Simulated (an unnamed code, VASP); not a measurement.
**Al2O3 (amorphous Al2O3) in two plane-wave programs**

One calculation is typed for both programs; each brings its own data sets. How far apart do they land? Of the first pair: The structure shown is the start of the unnamed-code relaxation below; VASP solves that cell, so the two are compared at the walk's first step.

Method: plane waves, with VASP 6.6.1 beside it; PBE, in the unnamed code.

**1. Starting point**

The cell holds 155 atoms: 62 Al and 93 O. Cell: a = 12.482 Å, b = 12.482 Å, c = 12.482 Å, α = 90.0°, β = 90.0°, γ = 90.0°. As first built, before any earlier steps moved the atoms or strained the cell (in the runner's words): 155 atoms (62 Al, 93 O) placed at random at 2.7 g/cm^3, melted at 5000 K for 10 ps at fixed volume with the Morse and Coulomb pair potential with partial charges (Pedone, Malavasi, Menziani, Cormack and Segre, J. Phys. Chem. B 110, 11780 (2006)). Quenched from 5000 K to 300 K at 20 K/ps and fixed volume, held 5 ps, then minimised at fixed cell.

**2. The unnamed code: relaxation, PBE**

The unnamed code runs on its default PAW (the set named soft_2) files.

The two programs are compared at the cell with which this relaxation starts, whose forces are those of its first step.

The input, input.yaml:

```yaml
crystal:
  lattice:
    - [12.4819, 0.0, 0.0]
    - [0.0, 12.4819, 0.0]
    - [0.0, 0.0, 12.4819]
  atoms:
    - { symbol: Al, position: [0.30669, 0.67141, 0.01968] }
    - { symbol: Al, position: [0.86345, 0.92857, 0.45912] }
    - { symbol: Al, position: [0.18981, 0.59319, 0.81292] }
    - { symbol: Al, position: [0.43655, 0.87144, 0.52953] }
    - { symbol: Al, position: [0.02913, 0.76076, 0.6926] }
    - { symbol: Al, position: [0.56347, 0.35111, 0.94566] }
    - { symbol: Al, position: [0.94434, 0.85261, 0.90468] }
    - { symbol: Al, position: [0.05765, 0.57047, 0.47701] }
    - { symbol: Al, position: [0.26615, 0.26121, 0.42547] }
    - { symbol: Al, position: [0.82457, 0.21731, 0.2295] }
    - { symbol: Al, position: [0.42873, 0.92094, 0.26886] }
    - { symbol: Al, position: [0.62018, 0.69063, 0.55753] }
    - { symbol: Al, position: [0.19181, 0.05155, 0.17968] }
    - { symbol: Al, position: [0.20817, 0.21895, 0.97682] }
    - { symbol: Al, position: [0.45393, 0.44377, 0.50152] }
    - { symbol: Al, position: [0.07127, 0.30999, 0.56341] }
    - { symbol: Al, position: [0.32226, 0.01003, 0.96869] }
    - { symbol: Al, position: [0.94127, 0.01663, 0.16559] }
    - { symbol: Al, position: [0.19588, 0.86483, 0.53006] }
    - { symbol: Al, position: [0.79574, 0.88213, 0.72369] }
    - { symbol: Al, position: [0.60588, 0.53106, 0.34182] }
    - { symbol: Al, position: [0.59249, 0.73239, 0.77927] }
    - { symbol: Al, position: [0.63615, 0.30761, 0.35177] }
    - { symbol: Al, position: [0.40143, 0.6582, 0.24762] }
    - { symbol: Al, position: [0.73916, 0.9342, 0.03046] }
    - { symbol: Al, position: [0.27901, 0.02286, 0.39339] }
    - { symbol: Al, position: [0.04146, 0.16798, 0.76704] }
    - { symbol: Al, position: [0.46888, 0.20494, 0.47614] }
    - { symbol: Al, position: [0.08983, 0.42347, 0.28892] }
    - { symbol: Al, position: [0.23227, 0.11591, 0.61948] }
[... 119 atom lines left out ...]
    - { symbol: O, position: [0.81712, 0.40729, 0.49408] }
    - { symbol: O, position: [0.6978, 0.38048, 0.91464] }
    - { symbol: O, position: [0.59952, 0.36525, 0.23433] }
    - { symbol: O, position: [0.08033, 0.5064, 0.80143] }
    - { symbol: O, position: [0.73971, 0.59828, 0.57925] }
    - { symbol: O, position: [0.32926, 0.15366, 0.93351] }
kpoints:
  mp_grid: { grid: [1, 1, 1] }
hamiltonian:
  xc: pbe
scf:
  occupations: { method: fixed }
output:
  forces: true
relax:
  f_tol: 0.05
  max_steps: 150
  cell: {}
```

Command:

```sh
dft run input.yaml --threads 4 --pin off --max-ram 8192MiB --backend cpu --events-out ev --progress --plain --runs-dir out
```

Numbers of over 12 decimals in the logs are rounded to 6 here.

The log of the run:

```text
Engine: dft, aarch64-unknown-linux-gnu
Pseudopotentials: kind: paw
Pseudopotential: Al, paw, valence charge 3, recommended cutoff 420 eV (normal), Al.paw
Pseudopotential: O, paw, valence charge 6, recommended cutoff 420 eV (normal), O.paw
Functional definition: PBE
  parameter kappa = 0.804
  parameter beta = 0.066725
  exchange = pbe_x(kappa = kappa, mu = beta*pi^2/3)
  correlation = pbe_c(beta = beta)
Crystal: 155 atoms, lattice volume = 1944.653 Å³
Basis set: ecut = 420 eV, 38089 PW (Γ), exchange–correlation on 180×180×180 points (8 copies of the dense FFT grid, shifted against one another)
Bands: 527, of which v1, the nominal top of the filled ones, is band 372 counted from 1 (371 counted from 0)
Symmetry: 1 space group operations
Space group: P1 (ITA 1), of the structure as read, at distance tolerance 1.2e-4 Å
k-points: 1
Non-local potential: Al, projectors of the file, l = 0: 2, l = 1: 2, l = 2: 1
Non-local potential: O, projectors of the file, l = 0: 2, l = 1: 2, l = 2: 1
PAW form: soft (Blöchl's): semilocal exchange-correlation on the pseudo side does not see the compensation charge
PAW one-centre angular grid: Al, 110 points (default); XC on 64 Gauss nodes
PAW one-centre angular grid: O, 110 points (default); XC on 64 Gauss nodes
Initial density: superposition of atomic densities (neutral atoms: chi_scale 0, normalization atom), corrected by the library's trained network
Initial wavefunctions: pseudopotential atomic-orbital guess
Functional: x = pbe(κ = 0.804, μ = 0.219515), c = pbe(β = 0.066725)
SCF iter   1: F=—  HF=-86304.303664 eV  |F-HF|=—  |Δ(HF+E_count)|=         —  Δρ=2.39e-3  dr2=2.48e-1  ethr=1.77e-3  ⟨swp⟩=5.0  Hψ=1684  notcnv=0  defer=150
preconditioner: auto → Resta (q_TF=auto, 2.325 Å⁻¹)  ε∞=3.2  [insulator: Δε(μ)=3.079 eV  Ē_g=15.335 eV  n_scr=436 (ndim 8)  ℏωp=23.0 eV  f_vac=0.088  ε∞_Penn≈3.2]
SCF iter   2: F=—  HF=-86304.265683 eV  |F-HF|=—  |Δ(HF+E_count)|=   3.80e-2  Δρ=1.37e-3  dr2=6.28e-2  ethr=3.34e-5  ⟨swp⟩=3.0  Hψ=820  notcnv=0  defer=153
SCF iter   3: F=—  HF=-86304.260375 eV  |F-HF|=—  |Δ(HF+E_count)|=   5.31e-3  Δρ=6.65e-4  dr2=1.81e-2  ethr=8.44e-6  ⟨swp⟩=3.0  Hψ=669  notcnv=0  defer=114
automatic band count: iteration 3 solves 488 bands in place of 527: the levels show a gap, and the empty bands left out lie too high to hold charge; the band table lists the bands solved (type scf.n_extra_bands for more)
SCF iter   4: F=—  HF=-86304.256758 eV  |F-HF|=—  |Δ(HF+E_count)|=   3.62e-3  Δρ=2.24e-4  dr2=1.20e-3  ethr=2.43e-6  ⟨swp⟩=3.0  Hψ=664  notcnv=0  defer=114
SCF iter   5: F=—  HF=-86304.256801 eV  |F-HF|=—  |Δ(HF+E_count)|=   4.34e-5  Δρ=1.59e-4  dr2=4.02e-4  ethr=1.62e-7  ⟨swp⟩=2.0  Hψ=700  notcnv=0  defer=114
SCF iter   6: F=—  HF=-86304.256748 eV  |F-HF|=—  |Δ(HF+E_count)|=   5.36e-5  Δρ=3.78e-5  dr2=3.27e-5  ethr=5.40e-8  ⟨swp⟩=2.0  Hψ=700  notcnv=0  defer=114
SCF iter   7: F=—  HF=-86304.260476 eV  |F-HF|=—  |Δ(HF+E_count)|=   3.73e-3  Δρ=1.44e-5  dr2=4.25e-6  ethr=4.39e-9  ⟨swp⟩=2.0  Hψ=859  notcnv=0  defer=109
SCF iter   8: F=—  HF=-86304.260479 eV  |F-HF|=—  |Δ(HF+E_count)|=   2.66e-6  Δρ=1.15e-5  dr2=2.07e-6  ethr=5.71e-10  ⟨swp⟩=2.0  Hψ=751  notcnv=0  defer=109
SCF iter   9: F=-86304.260478 eV  HF=-86304.260478 eV  |F-HF|=3.65e-8  |Δ(HF+E_count)|=   1.82e-7  Δρ=2.08e-6  dr2=8.14e-8  ethr=1.34e-11  ⟨swp⟩=3.0  Hψ=1722  notcnv=0
SCF 1 converged in 9 iterations: F = -86304.260478 eV  dr2 = 8.14e-8
  greatest PAW one-centre occupation: 0.863 electrons in one spin orbital (limit 2), on the O atom at site 130 (counted from 0), in its partial waves of l = 0
relax step   1: F+E_penalty+E_count = -86304.26047847 eV  Δ(F+E_penalty+E_count) = +0.000e0 eV  max|allowed force component| = 1.307e0 eV/Å  Δτ_max = 0.0000 Å  P = +1.599 GPa  Ω = 1944.653 Å³  (9 SCF iters, dr2 threshold 1.00e-7 eV, accepted)
Crystal: 155 atoms, lattice volume = 1940.955 Å³
Basis set: ecut = 420 eV, 37947 PW (Γ), exchange–correlation on 180×180×180 points (8 copies of the dense FFT grid, shifted against one another)
Initial density: handed on by an earlier stage of this run
Initial wavefunctions: those handed on with the density
iter 1 solved again at ethr=5.47e-5 eV; its pass at ethr=3.10e-3 eV (dr2=4.07e-1 eV) is discarded
SCF iter   1: F=—  HF=-86305.756426 eV  |F-HF|=—  |Δ(HF+E_count)|=         —  Δρ=4.31e-3  dr2=4.11e-1  ethr=5.47e-5  ⟨swp⟩=2.0  Hψ=1508  notcnv=0  defer=114
automatic band count: iteration 1 solves 488 bands in place of 527: the levels show a gap, and the empty bands left out lie too high to hold charge; the band table lists the bands solved (type scf.n_extra_bands for more)
preconditioner: auto → Resta (q_TF=auto, 2.325 Å⁻¹)  ε∞=3.5  [insulator: Δε(μ)=2.962 eV  Ē_g=14.605 eV  n_scr=436 (ndim 8)  ℏωp=23.0 eV  f_vac=0.087  ε∞_Penn≈3.5]
[...]
- { symbol: Al, position: [0.768573, 0.472052, 0.631357] }
    - { symbol: Al, position: [0.667264, 0.820096, 0.410057] }
    - { symbol: Al, position: [0.175911, 0.631484, 0.229808] }
    - { symbol: Al, position: [0.651167, 0.101275, 0.865881] }
    - { symbol: Al, position: [0.852081, 0.663334, 0.520434] }
    - { symbol: Al, position: [-0.00634769, 1.004269, 0.628662] }
    - { symbol: Al, position: [0.605860, 0.772667, 0.166813] }
    - { symbol: Al, position: [0.828242, 0.379958, 0.013208] }
    - { symbol: Al, position: [0.066900, 0.033776, 0.961534] }
    - { symbol: Al, position: [0.541060, 0.332787, 0.688461] }
    - { symbol: Al, position: [0.406610, 0.568932, 0.652742] }
    - { symbol: Al, position: [0.070040, 0.865854, 0.296617] }
    - { symbol: Al, position: [0.233359, 0.320966, 0.180993] }
    - { symbol: Al, position: [0.494895, 0.838544, 0.983999] }
    - { symbol: O, position: [0.099722, 0.587579, 0.097237] }
    - { symbol: O, position: [0.107525, 0.547416, 0.327305] }
    - { symbol: O, position: [0.559570, 0.979200, 0.246377] }
    - { symbol: O, position: [0.449079, 0.956797, 0.643961] }
    - { symbol: O, position: [0.906182, 0.341783, 0.898351] }
    - { symbol: O, position: [0.729402, 0.207039, 0.800632] }
    - { symbol: O, position: [0.768026, 0.291583, 0.362360] }
    - { symbol: O, position: [0.573728, 0.831449, 0.515462] }
    - { symbol: O, position: [0.324895, 0.786680, 0.546115] }
    - { symbol: O, position: [0.376413, 0.561994, 0.506032] }
    - { symbol: O, position: [0.301030, 0.628477, 0.146872] }
    - { symbol: O, position: [0.927727, 0.097276, 0.738194] }
    - { symbol: O, position: [0.808118, 0.271595, 0.103769] }
    - { symbol: O, position: [0.651330, 0.639758, 0.116551] }
    - { symbol: O, position: [0.710717, 0.0097989, 0.762919] }
    - { symbol: O, position: [0.494815, 0.307632, 0.824139] }
    - { symbol: O, position: [0.255489, 0.564623, 0.943115] }
    - { symbol: O, position: [0.808433, 0.883037, 0.900930] }
    - { symbol: O, position: [0.109976, 0.089361, 0.670243] }
    - { symbol: O, position: [0.291234, 0.576810, 0.723434] }
    - { symbol: O, position: [0.402545, 0.922481, 0.399508] }
    - { symbol: O, position: [0.848637, 0.498603, 0.082727] }
    - { symbol: O, position: [0.069204, 0.978337, 0.209210] }
    - { symbol: O, position: [0.864294, 0.442158, 0.733381] }
[...]
- { symbol: O, position: [0.459867, 0.698606, 0.015416] }
    - { symbol: O, position: [0.292645, 0.672450, 0.332553] }
    - { symbol: O, position: [0.821117, 0.412252, 0.512124] }
    - { symbol: O, position: [0.706612, 0.394914, 0.926433] }
    - { symbol: O, position: [0.593664, 0.345214, 0.211709] }
    - { symbol: O, position: [0.078084, 0.506566, 0.857103] }
    - { symbol: O, position: [0.741028, 0.604022, 0.590273] }
    - { symbol: O, position: [0.334297, 0.152272, 0.942985] }
```

The job ended after 5.8 min (4 threads of Arm Neoverse V2, shared host; peak memory 2.6 GiB).

**3. VASP: single point, PBE, start cell, pair 1**

The same cell, functional and mesh now go to VASP, with its own data sets.

Lines of VASP's logs that name or quote its potential files are left out.

The input, INCAR:

```
SYSTEM = Al2O3
PREC = Accurate
ENCUT = 520
EDIFF = 1E-06
NELM = 120
ISMEAR = 0
SIGMA = 0.01
LREAL = Auto
ALGO = Normal
GGA = PE
NBANDS = 480
LORBIT = 11
LWAVE = .FALSE.
LCHARG = .FALSE.
ISIF = 2
LASPH = .TRUE.
GGA_COMPAT = .FALSE.
EFERMI = MIDGAP
```

The input, POSCAR:

```
Al2O3
1.0
   12.4819000000      0.0000000000      0.0000000000
    0.0000000000     12.4819000000      0.0000000000
    0.0000000000      0.0000000000     12.4819000000
Al O
62 93
Direct
    0.3066920901      0.6714122049      0.0196764916
    0.8634502760      0.9285685673      0.4591208069
    0.1898108461      0.5931869347      0.8129211098
    0.4365521275      0.8714378420      0.5295267547
    0.0291301805      0.7607575770      0.6926028890
    0.5634719073      0.3511084050      0.9456573118
    0.9443434093      0.8526105801      0.9046779737
    0.0576514793      0.5704660348      0.4770107115
    0.2661533901      0.2612102324      0.4254720836
    0.8245699773      0.2173066600      0.2295003165
    0.4287328051      0.9209415233      0.2688613112
    0.6201780178      0.6906320352      0.5575272995
    0.1918137463      0.0515466395      0.1796761711
    0.2081734351      0.2189490382      0.9768224389
    0.4539292896      0.4437705798      0.5015181984
    0.0712712007      0.3099928697      0.5634078145
    0.3222586305      0.0100305242      0.9686906641
    0.9412669546      0.0166320833      0.1655917769
    0.1958836395      0.8648282713      0.5300635320
    0.7957362261      0.8821333291      0.7236879001
    0.6058773103      0.5310569705      0.3418229596
    0.5924899254      0.7323884985      0.7792723864
    0.6361531498      0.3076134242      0.3517733678
    0.4014292696      0.6582010752      0.2476225575
    0.7391583012      0.9342007226      0.0304601062
    0.2790120094      0.0228570971      0.3933936340
    0.0414600341      0.1679792339      0.7670386720
    0.4688789367      0.2049367484      0.4761374470
    0.0898260681      0.4234691834      0.2889223596
    0.2322723303      0.1159118403      0.6194810085
[... 119 atom lines left out ...]
    0.8171191886      0.4072937614      0.4940834328
    0.6978024179      0.3804789335      0.9146363935
    0.5995160993      0.3652488804      0.2343313117
    0.0803323212      0.5063972632      0.8014324742
    0.7397111017      0.5982823128      0.5792467493
    0.3292607696      0.1536625033      0.9335117250
```

The input, KPOINTS:

```
Automatic mesh
0
Gamma
1 1 1
0 0 0
```

The projector-augmented-wave data sets are Al and O (PBE family, release 64).

Command:

```sh
export OMP_NUM_THREADS=3
mpirun -np 1 vasp_gam
```

The log of the run:

```text
[banner, memory and clock lines left out]
running    1 mpi-ranks, on    1 nodes
[...]
Offloading initialized ...    1 GPUs detected
[...]
LDA part: xc-table for (Slater+PW92), standard interpolation
 POSCAR, INCAR and KPOINTS ok, starting setup
[...]
entering main loop
       N       E                     dE             d eps       ncg     rms          rms(c)
DAV:   1     0.640478537741E+04    0.64048E+04   -0.42768E+05   976   0.150E+03
DAV:   2    -0.697436759071E+03   -0.71022E+04   -0.68638E+04  1184   0.357E+02
DAV:   3    -0.130200605079E+04   -0.60457E+03   -0.60032E+03  1136   0.110E+02
DAV:   4    -0.131400283647E+04   -0.11997E+02   -0.11947E+02  1136   0.170E+01
[...]
DAV:  17    -0.113481255290E+04   -0.14631E-05   -0.82478E-05  1160   0.174E-02    0.100E-02
DAV:  18    -0.113481255316E+04   -0.25792E-06   -0.12360E-05  1128   0.612E-03    0.680E-03
DAV:  19    -0.113481255232E+04    0.83929E-06   -0.20761E-06   816   0.481E-03
   1 F= -.11348126E+04 E0= -.11348126E+04  d E =0.000000E+00
```

[end of part 1 of 2]

[Lines on the potential files, build, host, timing and source positions are cut from VASP's logs without a mark.]

[Logs are printed without paths, hosts, clocks, repeated set-up lines and the standing remarks that a program may print on its own settings, such as how far it seeks lower states.]

[Hosts, paths, dates, database ids (printed as entryN), source tags and the programs' standing remarks are cut or masked in the printed files.]

[VASP runs that did not converge can be left out without a line of their own.]
